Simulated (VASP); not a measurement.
# InSe: formation energy of a vacancy on the Se site, part 5 of 7

Aim: the formation energy and local structure of a vacancy on the Se site in InSe. The start is a cell from a database of measured crystal structures.

VASP 6.6.1, plane waves and PAW; the level of theory is named at each step.

So far. Step 5 (Reference Se): The run ended after 4 ionic steps, 0.000 eV below its first step, once forces and stress met EDIFFG = -0.02. Step 5 (Reference Se): Energy at zero smearing: -42.91538 eV.

The database entry behind the starting cell differs from later determinations by our own check (c about 1.7 % long), so it need not match the best structure at ambient conditions.

## Step 6: Reference In

This step: r2SCAN; plane waves and PAW (In) (VASP 6.6.1).

System of this step: In. Symmetry: I4/mmm, No. 139, tetragonal system. The conventional cell has a = 3.246 Å, b = 3.246 Å, c = 4.939 Å, α = 90.00°, β = 90.00°, γ = 90.00°. Nearest to In lie 12 In at 3.25 to 3.37 Å.

In is not exchanged here; its energy serves the host's formation enthalpy.

INCAR reads:

```
SYSTEM = In
PREC = Normal
ENCUT = 300
EDIFF = 1E-05
NELM = 120
ISMEAR = 1
SIGMA = 0.1
LREAL = Auto
ALGO = Normal
METAGGA = R2SCAN
LASPH = .TRUE.
NBANDS = 7
LORBIT = 11
LWAVE = .FALSE.
LCHARG = .FALSE.
KPAR = 4
IBRION = 2
NSW = 25
ISIF = 3
EDIFFG = -0.02
POTIM = 0.4
```

POSCAR reads:

```
In
1.0
   -1.6228100628      1.6228100628      2.4694200000
    1.6228100628     -1.6228100628      2.4694200000
    1.6228100628      1.6228100628     -2.4694200000
In
1
Direct
    0.0000000000      0.0000000000      0.0000000000
```

KPOINTS reads:

```
Automatic mesh
0
Gamma
11 11 11
0 0 0
```

Potentials, in the order of the species: In (PBE family, release 64).

On the command line:

```
> mpirun -np 4 vasp_std
```

The log of the run:

```text
[banner, memory and clock lines left out]
running    4 mpi-ranks, on    1 nodes
 distrk:  each k-point on    1 cores,    4 groups
 distr:  one band on    1 cores,    1 groups

 POSCAR found type information on POSCAR In
 POSCAR found :  1 types and       1 ions
 [... a notice as in an earlier step ...]

 [... a notice as in an earlier step ...]

 LDA part: xc-table for (None), standard interpolation
 POSCAR, INCAR and KPOINTS ok, starting setup
 FFT: planning ... GRIDC
 FFT: planning ... GRID_SOFT
 FFT: planning ... GRID
 WAVECAR not read
 entering main loop
       N       E                     dE             d eps       ncg     rms          rms(c)
DAV:   1    -0.208349250943E+02   -0.20835E+02   -0.63165E+02  1855   0.162E+02
DAV:   2    -0.225571475765E+02   -0.17222E+01   -0.16426E+01  2345   0.192E+01
DAV:   3    -0.225694721951E+02   -0.12325E-01   -0.12322E-01  2233   0.175E+00
DAV:   4    -0.225694841956E+02   -0.12000E-04   -0.12000E-04  2695   0.617E-02
DAV:   5    -0.225694841996E+02   -0.39823E-08   -0.44066E-08  2289   0.811E-04    0.207E+00
DAV:   6    -0.225760370251E+02   -0.65528E-02   -0.22229E-02  2135   0.883E-01    0.126E+00
DAV:   7    -0.225809582115E+02   -0.49212E-02   -0.15975E-02  2177   0.580E-01    0.127E-01
DAV:   8    -0.225812052487E+02   -0.24704E-03   -0.30571E-04  2611   0.102E-01    0.669E-02
DAV:   9    -0.225812695974E+02   -0.64349E-04   -0.11616E-04  2359   0.579E-02    0.495E-03
DAV:  10    -0.225812723142E+02   -0.27167E-05   -0.26701E-06  1582   0.849E-03
   1 F= -.22581272E+02 E0= -.22581405E+02  d E =-.225813E+02
 curvature:   0.00 expect dE= 0.000E+00 dE for cont linesearch  0.000E+00
 trial: gam= 0.00000 g(F)=  0.147E-64 g(S)=  0.672E-03 ort = 0.000E+00 (trialstep = 0.100E+01)
 search vector abs. value=  0.672E-03
 bond charge predicted
       N       E                     dE             d eps       ncg     rms          rms(c)
DAV:   1    -0.225816882702E+02   -0.41867E-03   -0.41021E-03  2457   0.198E-01    0.650E-02
DAV:   2    -0.225816918693E+02   -0.35991E-05   -0.81065E-05  2072   0.449E-02
   2 F= -.22581692E+02 E0= -.22581814E+02  d E =-.419555E-03
[...]
3 F= -.22581600E+02 E0= -.22581701E+02  d E =-.327864E-03
[...]
4 F= -.22581695E+02 E0= -.22581806E+02  d E =-.423130E-03
 curvature:  -0.56 expect dE=-0.376E-04 dE for cont linesearch -0.253E-04
 ZBRENT: bisectioning
 opt :   1.2887  next Energy=   -22.581736 (dE=-0.463E-03)
 bond charge predicted
       N       E                     dE             d eps       ncg     rms          rms(c)
DAV:   1    -0.225817011085E+02   -0.84818E-05   -0.28777E-04  2464   0.532E-02    0.171E-02
DAV:   2    -0.225817030315E+02   -0.19230E-05   -0.76776E-06  1540   0.149E-02
   5 F= -.22581703E+02 E0= -.22581820E+02  d E =-.430717E-03
 curvature:  -0.89 expect dE=-0.909E-05 dE for cont linesearch -0.176E-06
 trial: gam= 0.03246 g(F)=  0.117E-63 g(S)=  0.103E-04 ort =-0.116E-04 (trialstep = 0.106E+01)
 search vector abs. value=  0.102E-04
 reached required accuracy - stopping structural energy minimisation
```

It took 11 s on 4 MPI ranks of AMD EPYC 9R45, shared host; peak memory 0.34 GiB; 42 s of CPU time.

OUTCAR, selected parts (step 6):

```text
   k-points           NKPTS =    126   k-points in BZ     NKDIM =    126   number of bands    NBANDS=      7

   ENCUT  =  300.0 eV  22.05 Ry    4.70 a.u.   4.76  4.76  4.76*2*pi/ulx,y,z

   NELECT =       3.0000    total number of electrons

 E-fermi :   4.9609

 k-point     1 :       0.0000    0.0000    0.0000
  band No.  band energies     occupation
      1      -5.0848      2.00000
      2      16.0200      0.00000
      3      16.0200      0.00000
      4      16.2346      0.00000
      5      17.0418      0.00000
      6      18.1362      0.00000
    ...

  Total        0.0018991      0.0018991     -0.0160822      0.0000000     -0.0000000      0.0000000
  in kB        0.1157137      0.1157137     -0.9798807      0.0000000     -0.0000000      0.0000000
  external PRESSURE =      -0.2494845 kB  Pullay stress =       0.0000000 kB

 POSITION                                       TOTAL-FORCE (eV/Angst)
 -----------------------------------------------------------------------------------
     -0.00000      0.00000      0.00000         0.000000     -0.000000      0.000000
 -----------------------------------------------------------------------------------
    total drift:                                0.000000      0.000000     -0.000000

  FREE ENERGIE OF THE ION-ELECTRON SYSTEM (eV)
  ---------------------------------------------------
  free  energy   TOTEN  =       -22.5817030315 eV

  energy  without entropy=      -22.5820524971  energy(sigma->0) =      -22.58181952

[... 1 part as in an earlier step ...]

[... 15 further parts left out ...]
```

This run has no spin polarisation. Its electron count is odd, so without a moment it is a metal by construction. The k-mesh is coarse for a metal. The run keeps the 16 symmetry operations of its start, so it cannot find a distortion of lower symmetry.

Step by step:

```csv
step,energy less that of the first step (eV),largest force (eV/Å),pressure (GPa),volume (Å³)
1,0.0000,0.0000,0.45,26.01
2,-0.0004,0.0000,0.23,26.23
3,-0.0003,0.0000,-0.22,26.47
4,-0.0004,0.0000,-0.14,26.36
5,-0.0004,0.0000,-0.02,26.30
```

```csv
"conventional cell, symmetrised",before,after,change
a (Å),3.246,3.260,+0.4 %
b (Å),3.246,3.260,+0.4 %
c (Å),4.939,4.949,+0.2 %
volume (Å³/atom),26.01,26.30,+1.1 %
```

Final coordinates:

```cif
data_structure
_symmetry_space_group_name_H-M 'P 1'
_symmetry_Int_Tables_number 1
_cell_length_a 3.3817
_cell_length_b 3.3817
_cell_length_c 3.3817
_cell_angle_alpha 122.367
_cell_angle_beta 122.367
_cell_angle_gamma 85.947
_cell_volume 26.30
loop_
_atom_site_label
_atom_site_type_symbol
_atom_site_fract_x
_atom_site_fract_y
_atom_site_fract_z
_atom_site_occupancy
In1 In 0.00000 0.00000 0.00000 1
```

This step gave:

```
electrons               : 3
free energy (TOTEN)     : -22.58 eV
energy at zero smearing : -22.58 eV
Fermi energy            : 4.961 eV
metallic                : yes
```

The run ended after 5 ionic steps, 0.000 eV below its first step, once forces and stress met EDIFFG = -0.02.

Energy at zero smearing: -22.58182 eV.

## Step 7: Relaxing the defect, charge 0

This step: r2SCAN; plane waves and PAW (In, Se) (VASP 6.6.1).

System of this step: In16Se15. The cell holds 31 atoms: 16 In and 15 Se. Cell: a = 8.105 Å, b = 8.105 Å, c = 17.338 Å, α = 90.0°, β = 90.0°, γ = 120.0°. It derives from InSe. Nearest the centre at fractional (0.333, 0.167, 0.403): In6 at 2.68 Å, In7 at 2.69 Å, In5 at 2.73 Å, Se18 at 4.05 Å, Se17 at 4.05 Å, Se19 at 4.05 Å, Se28 at 4.08 Å, Se30 at 4.08 Å.

Atoms within 3.3 Å of the defect's centre start slightly displaced, with symmetry off, so that a distortion can develop. The atoms relax at the host's fixed cell.

INCAR reads:

```
SYSTEM = In16Se15
PREC = Normal
ENCUT = 300
EDIFF = 1E-05
NELM = 120
ISMEAR = 0
SIGMA = 0.05
LREAL = Auto
ALGO = Normal
METAGGA = R2SCAN
LASPH = .TRUE.
NBANDS = 92
LORBIT = 11
LWAVE = True
LCHARG = .TRUE.
NCORE = 4
IBRION = 2
NSW = 50
ISIF = 2
EDIFFG = -0.03
POTIM = 0.4
MAXMIX = 40
ISYM = 0
```

POSCAR reads:

```
In16Se15
1.0
    8.1054385326      0.0000000000      0.0000000000
   -4.0527192664      7.0195156780      0.0000000000
    0.0000000000      0.0000000000     17.3381553479
In Se
16 15
Direct
    0.3333333300      0.1666666700      0.8304221700
    0.3333333300      0.6666666700      0.8304221700
    0.8333333300      0.1666666700      0.8304221700
    0.8333333300      0.6666666700      0.8304221700
    0.1575936800      0.3323982600      0.3282663800
    0.1627933600      0.8310072800      0.3298748800
    0.6704179500      0.3377888300      0.3301997700
    0.6666666700      0.8333333300      0.3304221700
    0.3333333300      0.1666666700      0.6695778300
    0.3333333300      0.6666666700      0.6695778300
    0.8333333300      0.1666666700      0.6695778300
    0.8333333300      0.6666666700      0.6695778300
    0.1666666700      0.3333333300      0.1695778300
    0.1666666700      0.8333333300      0.1695778300
    0.6666666700      0.3333333300      0.1695778300
    0.6666666700      0.8333333300      0.1695778300
    0.3333333300      0.6666666700      0.4034787500
    0.8333333300      0.1666666700      0.4034787500
    0.8333333300      0.6666666700      0.4034787500
    0.1666666700      0.3333333300      0.9034787500
    0.1666666700      0.8333333300      0.9034787500
    0.6666666700      0.3333333300      0.9034787500
    0.6666666700      0.8333333300      0.9034787500
    0.3333333300      0.1666666700      0.0965212500
    0.3333333300      0.6666666700      0.0965212500
    0.8333333300      0.1666666700      0.0965212500
    0.8333333300      0.6666666700      0.0965212500
    0.1666666700      0.3333333300      0.5965212500
    0.1666666700      0.8333333300      0.5965212500
    0.6666666700      0.3333333300      0.5965212500
    0.6666666700      0.8333333300      0.5965212500
```

KPOINTS reads:

```
Automatic mesh
0
Gamma
2 2 1
0 0 0
```

The projector-augmented-wave data sets are In and Se (PBE family, release 64).

On the command line:

```
> mpirun -np 4 vasp_std
```

The log of the run:

```text
[banner, memory and clock lines left out]
running    4 mpi-ranks, on    1 nodes
 distrk:  each k-point on    4 cores,    1 groups
 distr:  one band on    4 cores,    1 groups

 POSCAR found type information on POSCAR InSe
 POSCAR found :  2 types and      31 ions
 [... a notice as in an earlier step ...]

 LDA part: xc-table for (None), standard interpolation
 POSCAR, INCAR and KPOINTS ok, starting setup
 FFT: planning ... GRIDC
 FFT: planning ... GRID_SOFT
 FFT: planning ... GRID
 WAVECAR not read
 entering main loop
       N       E                     dE             d eps       ncg     rms          rms(c)
DAV:   1     0.106655621062E+03    0.10666E+03   -0.36750E+04   736   0.791E+02
DAV:   2    -0.539929595566E+03   -0.64659E+03   -0.62258E+03   888   0.165E+02
DAV:   3    -0.611587393178E+03   -0.71658E+02   -0.70615E+02   872   0.598E+01
DAV:   4    -0.613599192930E+03   -0.20118E+01   -0.19927E+01   896   0.106E+01
DAV:   5    -0.613657232759E+03   -0.58040E-01   -0.57955E-01   904   0.162E+00    0.175E+01
DAV:   6    -0.593513445076E+03    0.20144E+02   -0.13300E+01   856   0.894E+00    0.123E+01
DAV:   7    -0.593870791663E+03   -0.35735E+00   -0.44782E+00   864   0.434E+00    0.366E+00
DAV:   8    -0.593862137363E+03    0.86543E-02   -0.25938E-01   876   0.136E+00    0.152E+00
DAV:   9    -0.593878705023E+03   -0.16568E-01   -0.67805E-02   840   0.676E-01    0.475E-01
DAV:  10    -0.593880147550E+03   -0.14425E-02   -0.77146E-03   884   0.230E-01    0.226E-01
DAV:  11    -0.593880960662E+03   -0.81311E-03   -0.16604E-03   872   0.119E-01    0.686E-02
DAV:  12    -0.593881048271E+03   -0.87609E-04   -0.32712E-04   860   0.557E-02    0.244E-02
DAV:  13    -0.593881059243E+03   -0.10972E-04   -0.71861E-05   872   0.207E-02    0.146E-02
DAV:  14    -0.593881066176E+03   -0.69329E-05   -0.72444E-06   532   0.908E-03
   1 F= -.59388107E+03 E0= -.59388107E+03  d E =-.593881E+03
 curvature:   0.00 expect dE= 0.000E+00 dE for cont linesearch  0.000E+00
 trial: gam= 0.00000 g(F)=  0.602E-01 g(S)=  0.000E+00 ort = 0.000E+00 (trialstep = 0.100E+01)
 search vector abs. value=  0.602E-01
 bond charge predicted
       N       E                     dE             d eps       ncg     rms          rms(c)
DAV:   1    -0.593931694468E+03   -0.50635E-01   -0.42750E-01   744   0.144E+00    0.346E-01
DAV:   2    -0.593935216099E+03   -0.35216E-02   -0.29313E-02   912   0.390E-01    0.119E-01
DAV:   3    -0.593935322943E+03   -0.10684E-03   -0.16470E-03   896   0.955E-02    0.806E-02
DAV:   4    -0.593935289740E+03    0.33203E-04   -0.13848E-04   912   0.290E-02    0.430E-02
DAV:   5    -0.593935292566E+03   -0.28256E-05   -0.13432E-04   912   0.300E-02    0.160E-02
DAV:   6    -0.593935293965E+03   -0.13997E-05   -0.20794E-05   680   0.108E-02
   2 F= -.59393529E+03 E0= -.59393529E+03  d E =-.542278E-01
[... from here on, the cycles between the ionic steps are left out ...]
   3 F= -.59402797E+03 E0= -.59402797E+03  d E =-.146900E+00
   4 F= -.59403564E+03 E0= -.59403564E+03  d E =-.154577E+00
   5 F= -.59408590E+03 E0= -.59408590E+03  d E =-.502589E-01
   6 F= -.59413830E+03 E0= -.59413830E+03  d E =-.102658E+00
   7 F= -.59416843E+03 E0= -.59416843E+03  d E =-.301237E-01
   8 F= -.59418743E+03 E0= -.59418743E+03  d E =-.491321E-01
   9 F= -.59421931E+03 E0= -.59421931E+03  d E =-.318762E-01
  10 F= -.59423857E+03 E0= -.59423857E+03  d E =-.511403E-01
  11 F= -.59426179E+03 E0= -.59426179E+03  d E =-.232204E-01
  12 F= -.59426430E+03 E0= -.59426430E+03  d E =-.257298E-01
  13 F= -.59427001E+03 E0= -.59427001E+03  d E =-.570227E-02
  14 F= -.59427036E+03 E0= -.59427036E+03  d E =-.605539E-02
  15 F= -.59427190E+03 E0= -.59427190E+03  d E =-.154187E-02
  16 F= -.59427206E+03 E0= -.59427206E+03  d E =-.170442E-02
  17 F= -.59427300E+03 E0= -.59427300E+03  d E =-.936416E-03
  18 F= -.59427304E+03 E0= -.59427304E+03  d E =-.975083E-03
 curvature:  -2.69 expect dE=-0.812E-03 dE for cont linesearch -0.828E-06
 trial: gam= 0.54730 g(F)=  0.302E-03 g(S)=  0.000E+00 ort =-0.180E-04 (trialstep = 0.263E+01)
 search vector abs. value=  0.598E-03
 bond charge predicted
       N       E                     dE             d eps       ncg     rms          rms(c)
DAV:   1    -0.594272745733E+03    0.29197E-03   -0.84618E-02   792   0.667E-01    0.119E-01
DAV:   2    -0.594273388088E+03   -0.64236E-03   -0.51547E-03   872   0.159E-01    0.537E-02
DAV:   3    -0.594273385585E+03    0.25036E-05   -0.10108E-04   912   0.282E-02    0.264E-02
DAV:   4    -0.594273381644E+03    0.39414E-05   -0.19417E-05   632   0.132E-02
  19 F= -.59427338E+03 E0= -.59427338E+03  d E =-.342927E-03
 trial-energy change:   -0.000343  1 .order   -0.000360   -0.000768    0.000049
 step:   2.4748(harm=  2.4748)  dis= 0.00457  next Energy=  -594.273400 (dE=-0.361E-03)
 reached required accuracy - stopping structural energy minimisation
 writing wavefunctions
```

Elapsed: 9.9 min, on 4 MPI ranks; peak memory 0.73 GiB.

From OUTCAR (step 7):

```text
   k-points           NKPTS =      4   k-points in BZ     NKDIM =      4   number of bands    NBANDS=     92

   NELECT =     138.0000    total number of electrons

 E-fermi :   2.2421

 k-point     1 :       0.0000    0.0000    0.0000
  band No.  band energies     occupation
    ...
     65       0.7816      2.00000
     66       0.8351      2.00000
     67       0.8356      2.00000
     68       1.1455      2.00000
     69       2.0059      2.00000
     70       3.2152      0.00000
     71       3.5634      0.00000
     72       3.5751      0.00000
     73       3.6837      0.00000
     74       3.6885      0.00000
    ...

  Total       -2.5397490     -2.6783433     -0.8096185     -0.0600532     -0.0070411      0.0283584
  in kB       -4.1249133     -4.3500101     -1.3149355     -0.0975350     -0.0114357      0.0460581
  external PRESSURE =      -3.2632863 kB  Pullay stress =       0.0000000 kB

 POSITION                                       TOTAL-FORCE (eV/Angst)
 -----------------------------------------------------------------------------------
      2.02631      1.16986     14.40826        -0.001028      0.000692      0.000397
      0.00027      4.67987     14.39076         0.000105      0.000169     -0.005457
      6.07914      1.16980     14.39091         0.000516      0.001531     -0.007707
      4.05280      4.67988     14.39083        -0.000758      0.001174     -0.006803
      0.24951      2.19191      5.78929         0.002890      0.008010     -0.005936
     -2.03131      6.18792      5.80232         0.003430     -0.008674     -0.002001
      3.76538      2.17307      5.79861         0.004100      0.003262     -0.001479
      2.02309      5.84503      5.74615        -0.002460     -0.002260      0.019808
      2.02532      1.17032     11.61831         0.020293     -0.008068     -0.006505
      0.00369      4.68135     11.59464         0.002365      0.004660     -0.006171
      6.07929      1.16566     11.59457        -0.004010     -0.002474     -0.002796
      4.04944      4.68204     11.59472        -0.002797      0.000912     -0.006621
      0.07987      2.29166      2.94317        -0.001680      0.001532      0.005513
     -2.02896      5.94296      2.95987         0.001894      0.003255      0.012654
      3.96852      2.29159      2.95487        -0.004234     -0.001017      0.010910
      2.02413      5.84727      2.99049        -0.001201     -0.000894      0.009102
     -0.04654      4.66204      6.88021         0.004703     -0.003468     -0.003534
      6.07063      1.21108      6.87959         0.001901     -0.002666      0.003465
      4.09228      4.65491      6.87021        -0.013207      0.003139      0.008666
     -0.00471      2.34276     15.66289        -0.000684      0.000243     -0.007498
     -2.02621      5.84413     15.66271        -0.000279      0.000438     -0.006387
      4.05744      2.34268     15.66250        -0.000621      0.000297     -0.006299
      2.02651      5.84990     15.66402        -0.000532     -0.001950     -0.004130
      2.02572      1.16776      1.51556        -0.003779     -0.002543      0.002736
[...]
-----------------------------------------------------------------------------------
    total drift:                                0.012413     -0.011676     -0.024758

  FREE ENERGIE OF THE ION-ELECTRON SYSTEM (eV)
  ---------------------------------------------------
  free  energy   TOTEN  =      -594.2733816435 eV

  energy  without entropy=     -594.2733816435  energy(sigma->0) =     -594.27338164

[... 4 parts as in an earlier step ...]

[... 8 further parts left out ...]
```

The steps of the relaxation:

```csv
step,energy less that of the first step (eV),largest force (eV/Å)
1,0.0000,0.6696
2,-0.0542,0.5757
3,-0.1469,0.4214
4,-0.1546,0.4433
5,-0.2048,0.3868
6,-0.2572,0.3246
7,-0.2874,0.2439
8,-0.3064,0.2429
9,-0.3382,0.1912
10,-0.3575,0.1911
11,-0.3807,0.1220
12,-0.3832,0.1168
13,-0.3889,0.0929
14,-0.3893,0.1123
15,-0.3908,0.0438
16,-0.3910,0.0674
17,-0.3919,0.0328
18,-0.3920,0.0368
19,-0.3923,0.0228
```

The atoms that moved most (Å):

```csv
atom,dx,dy,dz,length
In7,-0.300,-0.198,0.074,0.367
In6,0.017,0.355,0.083,0.365
In5,0.319,-0.141,0.098,0.363
Se24,-0.001,-0.002,-0.158,0.158
Se19,0.040,-0.025,-0.125,0.134
Se17,-0.047,-0.018,-0.115,0.126
Se18,-0.008,0.041,-0.116,0.123
In15,-0.084,-0.048,0.015,0.098
```

Final coordinates:

```cif
data_structure
_symmetry_space_group_name_H-M 'P 1'
_symmetry_Int_Tables_number 1
_cell_length_a 8.1054
_cell_length_b 8.1054
_cell_length_c 17.3382
_cell_angle_alpha 90.000
_cell_angle_beta 90.000
_cell_angle_gamma 120.000
_cell_volume 986.48
loop_
_atom_site_label
_atom_site_type_symbol
_atom_site_fract_x
_atom_site_fract_y
_atom_site_fract_z
_atom_site_occupancy
In1 In 0.33332 0.16666 0.83101 1
In2 In 0.33338 0.66669 0.83001 1
In3 In 0.83333 0.16665 0.83001 1
In4 In 0.83336 0.66669 0.83001 1
In5 In 0.18691 0.31226 0.33390 1
In6 In 0.19015 0.88153 0.33466 1
In7 In 0.61934 0.30957 0.33444 1
In8 In 0.66594 0.83268 0.33142 1
In9 In 0.33323 0.16672 0.67010 1
In10 In 0.33391 0.66691 0.66874 1
In11 In 0.83306 0.16606 0.66873 1
In12 In 0.83310 0.66700 0.66874 1
In13 In 0.17309 0.32647 0.16975 1
In14 In 0.17300 0.84663 0.17071 1
In15 In 0.65284 0.32646 0.17043 1
In16 In 0.66623 0.83300 0.17248 1
Se17 Se 0.32633 0.66415 0.39682 1
Se18 Se 0.83522 0.17253 0.39679 1
Se19 Se 0.83645 0.66314 0.39625 1
Se20 Se 0.16629 0.33375 0.90338 1
Se21 Se 0.16630 0.83255 0.90337 1
Se22 Se 0.66745 0.33374 0.90335 1
Se23 Se 0.66671 0.83338 0.90344 1
Se24 Se 0.33310 0.16636 0.08741 1
Se25 Se 0.33045 0.66564 0.10134 1
Se26 Se 0.83382 0.16876 0.10138 1
Se27 Se 0.83443 0.66525 0.10158 1
Se28 Se 0.16730 0.33266 0.59593 1
Se29 Se 0.16731 0.83457 0.59591 1
Se30 Se 0.66544 0.33273 0.59593 1
Se31 Se 0.66668 0.83332 0.59558 1
```

This step gave:

```yaml
electronic_cycles: 105
electrons: 138
free_energy_toten: -594.2734 eV
fermi_energy: 2.242 eV
```

(Part 5 of 7 ends here.)

[Lines on the potential files, build, host, timing and source positions are cut from VASP's logs without a mark.]

[Logs are printed without paths, hosts, clocks, repeated set-up lines and the standing remarks that a program may print on its own settings, such as how far it seeks lower states.]

[Hosts, paths, dates, database ids (printed as entryN), source tags and the programs' standing remarks are cut or masked in the printed files.]

[Runs that stopped without an error message from VASP are left out.]

[In band tables of VASP the shares of atoms and orbitals are scaled to a sum of 1 inside the atoms' spheres.]
